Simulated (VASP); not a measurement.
# ZnAg (Pm-3m) in VASP: a series of runs

ZnAg is run at these levels: r2SCAN; tasks: single point.

All numbers are computed with VASP 6.6.1; they aren't measurements. Logs are shortened: lines on timing, memory, paths and dates and some standing lists are left out, and cuts for length are marked.

### Step 1. The cell of the first run

It takes space group Pm-3m (No. 221, cubic). The conventional cell has a = 3.061 Å, b = 3.061 Å, c = 3.061 Å, α = 90.00°, β = 90.00°, γ = 90.00°. Zn (site symmetry m-3m) has 8 Ag at 2.65 Å and 6 Zn at 3.06 Å within 3.5 Å. Ag (site symmetry m-3m) has 8 Zn at 2.65 Å and 6 Ag at 3.06 Å within 3.5 Å.

### Step 2. Single point, r2SCAN (strain -0.030 along x and y, -0.030 along z)

POSCAR

```
ZnAg
1.0
    3.0613200000      0.0000000000      0.0000000000
    0.0000000000      3.0613200000      0.0000000000
    0.0000000000      0.0000000000      3.0613200000
Zn Ag
1 1
Direct
    0.5000000000      0.5000000000      0.5000000000
    0.0000000000      0.0000000000      0.0000000000
```

INCAR.step1

```
SYSTEM = ZnAg
ALGO = Normal
EDIFF = 1E-4
ENCUT = 520
GGA = PE
ISMEAR = 0
LASPH = .True.
LCHARG = .False.
LREAL = .False.
LWAVE = .True.
NBANDS = 18
NELM = 100
PREC = Accurate
SIGMA = 0.15
```

INCAR.step2

```
SYSTEM = ZnAg
ALGO = Normal
EDIFF = 1E-6
ENCUT = 520
ISIF = 2
ISMEAR = 0
ISTART = 1
LASPH = .True.
LCHARG = .False.
LMIXTAU = .True.
LREAL = .False.
LWAVE = .False.
METAGGA = R2SCAN
NBANDS = 18
NELM = 100
PREC = Accurate
SIGMA = 0.15
```

KPOINTS

```
k-points
0
Gamma
  16 16 16
  0 0 0
```

Potentials or basis: VASP PAW PBE potentials, release 64 (Zn, Ag).

On the command line:

```console
$ cat potpaw_PBE.64/Zn/POTCAR potpaw_PBE.64/Ag/POTCAR > POTCAR
$ cp INCAR.step1 INCAR
$ mpirun -np 1 vasp_std > vasp.out
$ cp INCAR.step2 INCAR
$ mpirun -np 1 vasp_std > vasp.out
```

OUTCAR:

```text
SYSTEM = ZnAg
   EDIFF = 1E-6
   ENCUT = 520
   ISIF = 2
   ISMEAR = 0
   ISTART = 1
   LASPH = .True.
   LREAL = .False.
   METAGGA = R2SCAN
   NELM = 100
   PREC = Accurate

 ion  position               nearest neighbor table
   1  0.500  0.500  0.500-   2 2.65   2 2.65   2 2.65   2 2.65   2 2.65   2 2.65   2 2.65   2 2.65

   2  0.000  0.000  0.000-   1 2.65   1 2.65   1 2.65   1 2.65   1 2.65   1 2.65   1 2.65   1 2.65

  LATTYP: Found a simple cubic cell.
 ALAT       =     3.0613200000

  Lattice vectors:

 A1 = (   3.0613200000,   0.0000000000,   0.0000000000)
 A2 = (   0.0000000000,   3.0613200000,   0.0000000000)
 A3 = (   0.0000000000,   0.0000000000,   3.0613200000)

Analysis of symmetry for initial positions (statically):
=====================================================================
 Subroutine PRICEL returns:
 Original cell was already a primitive cell.

 Routine SETGRP: Setting up the symmetry group for a
 simple cubic supercell.

 Subroutine GETGRP returns: Found 48 space group operations
 (whereof 48 operations were pure point group operations)
 out of a pool of 48 trial point group operations.

The static configuration has the point symmetry O_h .

Analysis of symmetry for dynamics (positions and initial velocities):
=====================================================================
 Subroutine PRICEL returns:
 Original cell was already a primitive cell.

 Routine SETGRP: Setting up the symmetry group for a
 simple cubic supercell.

 Subroutine GETGRP returns: Found 48 space group operations
 (whereof 48 operations were pure point group operations)
 out of a pool of 48 trial point group operations.

The dynamic configuration has the point symmetry O_h .

 Subroutine INISYM returns: Found 48 space group operations
 (whereof 48 operations are pure point group operations),
 and found     1 'primitive' translations

----------------------------------------------------------------------------------------

                                     Primitive cell

  volume of cell :      28.6897

  direct lattice vectors                    reciprocal lattice vectors
     3.061320000  0.000000000  0.000000000     0.326656475  0.000000000  0.000000000
     0.000000000  3.061320000  0.000000000     0.000000000  0.326656475  0.000000000
     0.000000000  0.000000000  3.061320000     0.000000000  0.000000000  0.326656475

  length of vectors
     3.061320000  3.061320000  3.061320000     0.326656475  0.326656475  0.326656475

  position of ions in fractional coordinates (direct lattice)
     0.500000000  0.500000000  0.500000000
     0.000000000  0.000000000  0.000000000

  ion indices of the primitive-cell ions
   primitive index   ion index
                 1           1
                 2           2

----------------------------------------------------------------------------------------

 KPOINTS: k-points

Automatic generation of k-mesh.
 Grid dimensions read from file:
 generate k-points for:   16   16   16

 Generating k-lattice:

  Cartesian coordinates                     Fractional coordinates (reciprocal lattice)
     0.020416030  0.000000000  0.000000000     0.062500000  0.000000000  0.000000000
     0.000000000  0.020416030  0.000000000     0.000000000  0.062500000  0.000000000
     0.000000000  0.000000000  0.020416030     0.000000000  0.000000000  0.062500000

  Length of vectors
     0.020416030  0.020416030  0.020416030

  Shift w.r.t. Gamma in fractional coordinates (k-lattice)
     0.000000000  0.000000000  0.000000000

 Subroutine IBZKPT returns following result:
 ===========================================

 Found    165 irreducible k-points:

 Following reciprocal coordinates:
            Coordinates               Weight
  0.000000  0.000000  0.000000      1.000000
  0.062500  0.000000  0.000000      6.000000
  0.125000  0.000000  0.000000      6.000000
  0.187500  0.000000  0.000000      6.000000
  0.250000  0.000000  0.000000      6.000000
  0.312500  0.000000  0.000000      6.000000
[... 16 lines left out ...]
  0.437500  0.125000  0.000000     24.000000
  0.500000  0.125000  0.000000     12.000000
 [... further k-points ...]
   k-points           NKPTS =    165   k-points in BZ     NKDIM =    165   number of bands    NBANDS=     18
   number of dos      NEDOS =    301   number of ions     NIONS =      2
   total plane-waves  NPLWV =  13824
   dimension x,y,z NGX =    24 NGY =   24 NGZ =   24
   dimension x,y,z NGXF=    48 NGYF=   48 NGZF=   48
   ions per type =               1   1
   NGX,Y,Z   is equivalent  to a cutoff of  13.03, 13.03, 13.03 a.u.
   NGXF,Y,Z  is equivalent  to a cutoff of  26.07, 26.07, 26.07 a.u.
 SYSTEM =  ZnAg
   PREC   = accura    normal or accurate (medium, high low for compatibility)
   ISTART =      1    job   : 0-new  1-cont  2-samecut
   ICHARG =      0    charge: 1-file 2-atom 10-const
   ISPIN  =      1    spin polarized calculation?
   LNONCOLLINEAR =      F non collinear calculations
   LSORBIT =      F    spin-orbit coupling
   LASPH  =      T    aspherical Exc in radial PAW
   ENCUT  =  520.0 eV  38.22 Ry    6.18 a.u.   5.69  5.69  5.69*2*pi/ulx,y,z
   NELM   =    100;   NELMIN=  2; NELMDL=  0     # of ELM steps
   EDIFF  = 0.1E-05   stopping-criterion for ELM
   LREAL  =      F    real-space projection
   EDIFFG = 0.1E-04   stopping-criterion for IOM
   NSW    =      0    number of steps for IOM
   IBRION =     -1    ionic relax: 0-MD 1-quasi-New 2-CG
   NFREE  =      0    steps in history (QN), initial steepest desc. (CG)
   ISIF   =      2    stress and relaxation
   ISYM   =      2    0-nonsym 1-usesym 2-fastsym
   POTIM  = 0.5000    time-step for ionic-motion
   TEBEG  =    0.0;   TEEND  =   0.0 temperature during run
   PSTRESS=    0.0 pullay stress
   NELECT =      23.0000    total number of electrons
   NUPDOWN=      -1.0000    fix difference up-down
   EMIN   =  10.00;   EMAX   =-10.00  energy-range for DOS
   EFERMI =   0.00;   METHOD = LEGACY
   ISMEAR =     0;   SIGMA  =   0.15  broadening in eV -4-tet -1-fermi 0-gaus
   EFERMI_NEDOS =   21; number of points for ismear=-14 and -15
   IALGO  =     38    algorithm
   IMIX   =      4    mixing-type and parameters
     AMIX     =   0.40;   BMIX     =  1.00
     AMIX_MAG =   1.60;   BMIX_MAG =  1.00
  volume/ion in A,a.u.               =      14.34        96.80
  Fermi-wavevector in a.u.,A,eV,Ry     =   1.520811  2.873917 31.468473  2.312868
  Thomas-Fermi vector in A             =   2.629611
   LORBIT       =      0    0 simple, 1 ext, 2 COOP (PROOUT), +10 PAW based schemes
   METAGGA = R2SCAN    functional components
   LHFCALC =     F    Hartree Fock is set to
   AEXX    =    0.0000 exact exchange contribution
   IVDW    =     0    specifies the selected vdW correction
   LEPSILON=     F    determine dielectric tensor
   LRPA    =     F    only Hartree local field effects (RPA)
 non-spin polarized calculation
 Gauss-broadening in eV      SIGMA  =   0.15
  energy-cutoff  :      520.00
  volume of cell :       28.69
 maximum number of plane-waves:       804
 NGX is ok and might be reduce to    24
   NGX = 11   NGY = 11   NGZ = 11

 number of electron      22.9999987 magnetization

 Free energy of the ion-electron system (eV)
  ---------------------------------------------------
  ext. energy  EPLUGINS =         0.00000000
  ---------------------------------------------------
  free energy    TOTEN  =       -30.25120268 eV

  energy without entropy =      -30.24515704  energy(sigma->0) =      -30.24817986

 E-fermi :   7.3527     XC(G=0): -13.6815

 val. band max:        7.3495329469   @ k =   0.4375   0.4375   0.3125
 cond. band min:       7.3809960662   @ k =   0.5000   0.4375   0.2500
 fundamental gap:      0.0314631192
 Fermi energy:         7.3527189266

 k-point     1 :       0.0000    0.0000    0.0000
  band No.  band energies     occupation
      1      -3.2578      2.00000
      2      -1.3915      2.00000
      3      -1.3915      2.00000
      4      -0.5729      2.00000
      5      -0.5729      2.00000
      6      -0.5729      2.00000
[... 10 lines left out ...]
     17      19.6877      0.00000
     18      27.9856      0.00000

 k-point     2 :       0.0625    0.0000    0.0000
  band No.  band energies     occupation
      1      -3.1855      2.00000
      2      -1.3746      2.00000
      3      -1.3687      2.00000
      4      -0.5738      2.00000
      5      -0.5738      2.00000
      6      -0.5661      2.00000
[... 10 lines left out ...]
     17      20.2188      0.00000
     18      27.6766      0.00000

 k-point     3 :       0.1250    0.0000    0.0000
  band No.  band energies     occupation
      1      -2.9712      2.00000
      2      -1.3252      2.00000
      3      -1.3030      2.00000
      4      -0.5763      2.00000
      5      -0.5763      2.00000
      6      -0.5466      2.00000
[... 10 lines left out ...]
     17      21.8363      0.00000
     18      26.9748      0.00000

 k-point     4 :       0.1875    0.0000    0.0000
  band No.  band energies     occupation
      1      -2.6237      2.00000
      2      -1.2480      2.00000
      3      -1.2030      2.00000
      4      -0.5790      2.00000
      5      -0.5790      2.00000
      6      -0.5169      2.00000
[... 375 lines left out ...]
      4      -0.6530      2.00000
      5      -0.4673      2.00000
      6      -0.2334      2.00000
[... 10 lines left out ...]
     17      22.5683      0.00000
     18      22.7190      0.00000

 k-point    23 :       0.4375    0.1250    0.0000
  band No.  band energies     occupation
      1      -1.0333      2.00000
      2      -0.8574      2.00000
      3      -0.7724      2.00000
      4      -0.6406      2.00000
      5      -0.4837      2.00000
      6       0.1501      2.00000
[... 10 lines left out ...]
     17      21.2336      0.00000
     18      23.0067      0.00000

 k-point    24 :       0.5000    0.1250    0.0000
  band No.  band energies     occupation
      1      -0.9940      2.00000
      2      -0.8142      2.00000
      3      -0.7834      2.00000
      4      -0.6340      2.00000
      5      -0.4921      2.00000
      6       0.3746      2.00000
[... 10 lines left out ...]
     17      20.3663      0.00000
     18      23.2046      0.00000

 [... further k-points ...]

------------------------ aborting loop because EDIFF is reached ----------------------------------------

  FORCE on cell =-STRESS in cart. coord.  units (eV):
  Direction    XX          YY          ZZ          XY          YZ          ZX
  --------------------------------------------------------------------------------------
  -------------------------------------------------------------------------------------
  Total        1.9055483      1.9055483      1.9055483     -0.0000000     -0.0000000     -0.0000000
  in kB      106.4153696    106.4153696    106.4153696     -0.0000000     -0.0000000     -0.0000000
  external PRESSURE =     106.4153696 kB  Pullay stress =       0.0000000 kB

 VOLUME and BASIS-vectors are now :
 -----------------------------------------------------------------------------
  energy-cutoff  :      520.00
  volume of cell :       28.69
      direct lattice vectors                 reciprocal lattice vectors
     3.061320000  0.000000000  0.000000000     0.326656475  0.000000000  0.000000000
     0.000000000  3.061320000  0.000000000     0.000000000  0.326656475  0.000000000
     0.000000000  0.000000000  3.061320000     0.000000000  0.000000000  0.326656475

 POSITION                                       TOTAL-FORCE (eV/Angst)
 -----------------------------------------------------------------------------------
      1.53066      1.53066      1.53066         0.000000      0.000000      0.000000
      0.00000      0.00000      0.00000         0.000000      0.000000      0.000000
 -----------------------------------------------------------------------------------
    total drift:                                0.000000      0.000000     -0.000000

  FREE ENERGIE OF THE ION-ELECTRON SYSTEM (eV)
  ---------------------------------------------------
  free  energy   TOTEN  =       -30.2512026786 eV

  energy  without entropy=      -30.2451570353  energy(sigma->0) =      -30.24817986
```

Run time: 2.2 min. Hardware: 1 thread of AMD EPYC 9R45 (Zen 5), shared host; peak memory 0.19 GiB.

What came out:

- Free energy: -30.2512 eV
- Pressure: 10.6 GPa
- Band gap on the k mesh: zero (an odd number of electrons rules out a gap without spin polarisation)

Levels at points of the mesh, in eV from the Fermi level:
```csv
k point,band 8,band 9,band 10,band 11,band 12,band 13,band 14,band 15,band 16,band 17
"(0.00, 0.00, 0.00)",-6.10,-4.79,-4.79,-4.79,5.89,5.89,5.89,11.92,11.92,12.33
"(0.50, 0.00, 0.00)",-5.79,-5.79,-5.66,-4.98,-2.85,11.48,11.82,11.82,12.58,12.58
"(0.50, 0.50, 0.00)",-5.00,-5.00,-4.40,-2.04,-2.04,2.00,2.72,12.10,14.38,14.38
"(0.50, 0.50, 0.50)",-7.12,-4.36,-4.36,2.42,4.43,4.43,4.43,5.20,5.20,5.20
```

Caveat: the cell differs from its parent crystal (strain -0.030 along x and y, -0.030 along z); the cell stands under pressure; the PAW data sets were made with another functional, which shifts forces and pressure a little.

### Step 3. Single point, r2SCAN (strain +0.030 along x and y, +0.030 along z)

POSCAR

```
ZnAg
1.0
    3.2506800000      0.0000000000      0.0000000000
    0.0000000000      3.2506800000      0.0000000000
    0.0000000000      0.0000000000      3.2506800000
Zn Ag
1 1
Direct
    0.5000000000      0.5000000000      0.5000000000
    0.0000000000      0.0000000000      0.0000000000
```

INCAR.step1

```
ALGO = Normal
EDIFF = 1E-4
ENCUT = 520
GGA = PE
ISMEAR = 0
LASPH = T
LCHARG = F
LREAL = F
LWAVE = T
NBANDS = 18
NELM = 80
PREC = Accurate
SIGMA = 0.15
```

INCAR.step2

```
ALGO = Normal
EDIFF = 1E-7
ENCUT = 520
ISIF = 2
ISMEAR = 0
ISTART = 1
LASPH = T
LCHARG = F
LMIXTAU = T
LREAL = F
LWAVE = F
METAGGA = R2SCAN
NBANDS = 18
NELM = 80
PREC = Accurate
SIGMA = 0.15
```

KPOINTS

```
k-points
0
Gamma
  16 16 16
```

Potentials or basis: VASP PAW PBE potentials, release 64 (Zn, Ag).

On the command line:

```console
$ cat potpaw_PBE.64/Zn/POTCAR potpaw_PBE.64/Ag/POTCAR > POTCAR
$ cp INCAR.step1 INCAR
$ mpirun -np 1 vasp_std > vasp.out
$ cp INCAR.step2 INCAR
$ mpirun -np 1 vasp_std > vasp.out
```

Wall time 2.6 min (1 thread of AMD EPYC 9R45 (Zen 5), shared host); peak memory 0.2 GiB.

It converged, with:

```
Free energy            : -30.2271 eV
Pressure               : -8.2 GPa
Band gap on the k mesh : zero (an odd number of electrons rules out a gap without spin polarisation)
```

Levels at points of the mesh, in eV from the Fermi level:
| k point | band 9 | band 10 | band 11 | band 12 | band 13 | band 14 | band 15 | band 16 |
| --- | --- | --- | --- | --- | --- | --- | --- | --- |
| (0.00, 0.00, 0.00) | -4.42 | -4.42 | -4.42 | 5.47 | 5.47 | 5.47 | 9.83 | 10.78 |
| (0.50, 0.00, 0.00) | -5.08 | -5.08 | -4.50 | -2.69 | 10.31 | 10.31 | 10.93 | 11.34 |
| (0.50, 0.50, 0.00) | -4.62 | -4.09 | -1.37 | -1.37 | 1.12 | 2.08 | 10.82 | 13.44 |
| (0.50, 0.50, 0.50) | -4.06 | -4.06 | 1.67 | 4.18 | 4.18 | 4.18 | 4.52 | 4.52 |

Caveat: the cell differs from its parent crystal (strain +0.030 along x and y, +0.030 along z); the cell stands under tension; the PAW data sets were made with another functional, which shifts forces and pressure a little.

The gap in the log of VASP goes by the Fermi energy; the results here count the filled bands.